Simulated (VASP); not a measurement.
# LuCd (Pm-3m) in VASP: a series of runs, part 2 of 2

VASP 6.6.1. The steps go on from the part before.

### Step 4. Vibrations by perturbation theory, LDA (volume scaled by 1.020)

Contents of INCAR:

```
SYSTEM = LuCd
  PREC = Accurate
  ENCUT = 520
  EDIFF = 1E-8
  ISMEAR = -1
  SIGMA = 0.1
  LREAL = .False.
  LASPH = .True.
  NELM = 100
  ALGO = Normal
  ISIF = 2
  LWAVE = .False.
  LCHARG = .False.
  GGA = CA
  NBANDS = 26
  IBRION = 8
  NSW = 1
```

Contents of KPOINTS:

```
Automatic mesh
0
Gamma
  10 10 10
  0 0 0
```

Contents of POSCAR:

```
LuCd
1.0
    3.5796291427      0.0000000000      0.0000000000
    0.0000000000      3.5796291427      0.0000000000
    0.0000000000      0.0000000000      3.5796291427
Lu Cd
1 1
Direct
    0.5000000000      0.5000000000      0.5000000000
    0.0000000000      0.0000000000      0.0000000000
```

Potentials or basis: VASP PAW PBE potentials, release 64 (Lu, Cd).

The run is started by

```
$ cat potpaw_PBE.64/Lu/POTCAR potpaw_PBE.64/Cd/POTCAR > POTCAR
$ mpirun -np 1 vasp_std > vasp.out
```

OUTCAR:

```text
SYSTEM = LuCd
   PREC = Accurate
   ENCUT = 520
   EDIFF = 1E-8
   ISMEAR = -1
   LREAL = .False.
   LASPH = .True.
   NELM = 100
   ISIF = 2
   GGA = CA
   IBRION = 8
   NSW = 1

 ion  position               nearest neighbor table
   1  0.500  0.500  0.500-   2 3.10   2 3.10   2 3.10   2 3.10   2 3.10   2 3.10   2 3.10   2 3.10

   2  0.000  0.000  0.000-   1 3.10   1 3.10   1 3.10   1 3.10   1 3.10   1 3.10   1 3.10   1 3.10

  LATTYP: Found a simple cubic cell.
 ALAT       =     3.5796291427

  Lattice vectors:

 A1 = (   3.5796291427,   0.0000000000,   0.0000000000)
 A2 = (   0.0000000000,   3.5796291427,   0.0000000000)
 A3 = (   0.0000000000,   0.0000000000,   3.5796291427)

Analysis of symmetry for initial positions (statically):
=====================================================================
 Subroutine PRICEL returns:
 Original cell was already a primitive cell.

 Routine SETGRP: Setting up the symmetry group for a
 simple cubic supercell.

 Subroutine GETGRP returns: Found 48 space group operations
 (whereof 48 operations were pure point group operations)
 out of a pool of 48 trial point group operations.

The static configuration has the point symmetry O_h .

Analysis of symmetry for dynamics (positions and initial velocities):
=====================================================================
 Subroutine PRICEL returns:
 Original cell was already a primitive cell.

 Routine SETGRP: Setting up the symmetry group for a
 simple cubic supercell.

 Subroutine GETGRP returns: Found 48 space group operations
 (whereof 48 operations were pure point group operations)
 out of a pool of 48 trial point group operations.

The dynamic configuration has the point symmetry O_h .

 Subroutine INISYM returns: Found 48 space group operations
 (whereof 48 operations are pure point group operations),
 and found     1 'primitive' translations

----------------------------------------------------------------------------------------

                                     Primitive cell

  volume of cell :      45.8685

  direct lattice vectors                    reciprocal lattice vectors
     3.579629143  0.000000000  0.000000000     0.279358548  0.000000000  0.000000000
     0.000000000  3.579629143  0.000000000     0.000000000  0.279358548  0.000000000
     0.000000000  0.000000000  3.579629143     0.000000000  0.000000000  0.279358548

  length of vectors
     3.579629143  3.579629143  3.579629143     0.279358548  0.279358548  0.279358548

  position of ions in fractional coordinates (direct lattice)
     0.500000000  0.500000000  0.500000000
     0.000000000  0.000000000  0.000000000

  ion indices of the primitive-cell ions
   primitive index   ion index
                 1           1
                 2           2

[... 115 lines left out ...]
  ext. energy  EPLUGINS =         0.00000000
  ---------------------------------------------------
  free energy    TOTEN  =        -7.40304792 eV

  energy without entropy =       -7.34863139  energy(sigma->0) =       -7.37583966

 E-fermi :   2.7822     XC(G=0): -11.6791

 val. band max:        2.7661934424   @ k =   0.5000   0.3000   0.1000
 cond. band min:       2.8081286683   @ k =   0.2000   0.2000   0.2000
 fundamental gap:      0.0419352259
 Fermi energy:         2.7822056670

 k-point     1 :       0.0000    0.0000    0.0000
  band No.  band energies     occupation
      1     -53.4902      2.00000
      2     -24.2718      2.00000
      3     -24.2718      2.00000
      4     -24.2718      2.00000
      5      -6.1992      2.00000
      6      -6.1992      2.00000
[... 685 lines left out ...]
     25      11.1261      0.00000
     26      13.1333      0.00000

 [... further k-points ...]
[... 5 lines left out ...]
  --------------------------------------------------------------------------------------
  -------------------------------------------------------------------------------------
  Total       -0.2867097     -0.2867097     -0.2867097     -0.0000000     -0.0000000      0.0000000
  in kB      -10.0147211    -10.0147211    -10.0147211     -0.0000000     -0.0000000      0.0000000
  external PRESSURE =     -10.0147211 kB  Pullay stress =       0.0000000 kB

 VOLUME and BASIS-vectors are now :
 -----------------------------------------------------------------------------
  energy-cutoff  :      520.00
  volume of cell :       45.87
      direct lattice vectors                 reciprocal lattice vectors
     3.579629143  0.000000000  0.000000000     0.279358548  0.000000000  0.000000000
     0.000000000  3.579629143  0.000000000     0.000000000  0.279358548  0.000000000
     0.000000000  0.000000000  3.579629143     0.000000000  0.000000000  0.279358548

 POSITION                                       TOTAL-FORCE (eV/Angst)
 -----------------------------------------------------------------------------------
      1.78981      1.78981      1.78981         0.000000      0.000000      0.000000
      0.00000      0.00000      0.00000         0.000000      0.000000      0.000000
 -----------------------------------------------------------------------------------
    total drift:                                0.000000      0.000000      0.000000

  FREE ENERGIE OF THE ION-ELECTRON SYSTEM (eV)
  ---------------------------------------------------
  free  energy   TOTEN  =        -7.4030479216 eV

  energy  without entropy=       -7.3486313905  energy(sigma->0) =       -7.37583966

[... ionic steps 2 to 3 ...]

--------------------------------------- Ionic step        4  -------------------------------------------

------------------------ aborting loop because EDIFF is reached ----------------------------------------

[... ionic steps 5 to 6 ...]

--------------------------------------- Ionic step        7  -------------------------------------------

 Free energy of the ion-electron system (eV)
  ---------------------------------------------------
  ---------------------------------------------------
  free energy    TOTEN  =        -0.42435326 eV

  energy without entropy =       -0.42435326

------------------------ aborting loop because EDIFF is reached ----------------------------------------

 INTERNAL STRAIN TENSOR  FOR ION    2  DIRECTION 1   (eV/Angst):
 -----------------------------------------------------------------------------
    -0.02709  0.00000 -0.00000
     0.00000  0.01520  0.00000
     0.00000  0.00000  0.01520

 INTERNAL STRAIN TENSOR FOR ION    2 for displacements in x,y,z  (eV/Angst):
          X           Y           Z          XY          YZ          ZX
  --------------------------------------------------------------------------------
  x     0.00000     0.00000     0.00000     0.00000     0.00000     0.00000
  y     0.00000     0.00000     0.00000     0.00000     0.00000     0.00000
  z     0.00000     0.00000     0.00000     0.00000     0.00000     0.00000

 SECOND DERIVATIVES (NOT SYMMETRIZED)
 ------------------------------------
               1X          1Y          1Z          2X          2Y          2Z
  1X    -3.421654    0.000000   -0.000000    3.421654   -0.000000    0.000000
  1Y     0.000000   -3.421654   -0.000000   -0.000000    3.421654    0.000000
  1Z     0.000000    0.000000   -3.421654   -0.000000   -0.000000    3.421654
  2X     3.405295   -0.000000   -0.000000   -3.405295    0.000000    0.000000
  2Y    -0.000000    3.405295   -0.000000    0.000000   -3.405295    0.000000
  2Z    -0.000000    0.000000    3.405295    0.000000   -0.000000   -3.405295

 Eigenvectors and eigenvalues of the dynamical matrix
 ----------------------------------------------------

   1 f  =    3.490441 THz    21.931089 2PiTHz  116.428584 cm-1    14.435298 meV
             X         Y         Z           dx          dy          dz
      1.789815  1.789815  1.789815     0.335717   -0.528770    0.000000
      0.000000  0.000000  0.000000    -0.417836    0.658111    0.000000
[... 21 lines left out ...]
   6 f/i=    0.004084 THz     0.025659 2PiTHz    0.136221 cm-1     0.016889 meV
             X         Y         Z           dx          dy          dz
      1.789815  1.789815  1.789815    -0.009825    0.754611    0.195353
      0.000000  0.000000  0.000000    -0.007894    0.606304    0.156960

--------------------------------------------------------------------------------------------------------

 ELASTIC MODULI CONTR FROM IONIC RELAXATION (kBar)
 Direction    XX          YY          ZZ          XY          YZ          ZX
 --------------------------------------------------------------------------------
 XX           0.0000      0.0000      0.0000      0.0000      0.0000      0.0000
 YY           0.0000      0.0000      0.0000      0.0000      0.0000      0.0000
 ZZ           0.0000      0.0000      0.0000      0.0000      0.0000      0.0000
 XY           0.0000      0.0000      0.0000      0.0000      0.0000      0.0000
 YZ           0.0000      0.0000      0.0000      0.0000      0.0000      0.0000
 ZX           0.0000      0.0000      0.0000      0.0000      0.0000      0.0000
 --------------------------------------------------------------------------------
```

stdout:

```text
POSCAR found type information on POSCAR LuCd
 POSCAR found :  2 types and       2 ions
 scaLAPACK will be used
 -----------------------------------------------------------------------------
|                                                                             |
|                                                                             |
|     You enforced a specific xc type in the INCAR file but a different       |
|     I HOPE YOU KNOW WHAT YOU ARE DOING!                                     |
|                                                                             |
 -----------------------------------------------------------------------------

 LDA part: xc-table for (Slater(with rela. corr.)+CA(PZ))
 , standard interpolation
 POSCAR, INCAR and KPOINTS ok, starting setup
 FFT: planning ... GRIDC
 FFT: planning ... GRID_SOFT
 FFT: planning ... GRID
 WAVECAR not read
 entering main loop
 Linear response reoptimize wavefunctions to high precision
 Linear response DOF=           2
 Linear response progress:
 first order change of Fermi-energy   0.17486E-03
 force on displaced ion       1 direction 1 :  -3.422  -0.000  -0.000
 Linear response progress:
 first order change of Fermi-energy  -0.11622E-03
 force on displaced ion       2 direction 1 :  -3.405   0.000  -0.000
 Linear response finished
```

It took 8.1 min on 1 thread of Intel Xeon 6975P-C, shared host; peak memory 0.43 GiB.

Results:

```
Highest phonon frequency at Γ, LO-TO splitting left out : 116 cm⁻¹
```

Phonon frequencies in cm⁻¹ (negative: imaginary):
```
              q point        frequencies
(0.000, 0.000, 0.000)  0 0 0 116 116 116
```

Caveat: the cell wasn't relaxed at this level first, which shifts response properties; the PAW data sets were made with another functional, which shifts forces and pressure a little; spin-orbit coupling is left out, which moves the levels of the heavy elements.
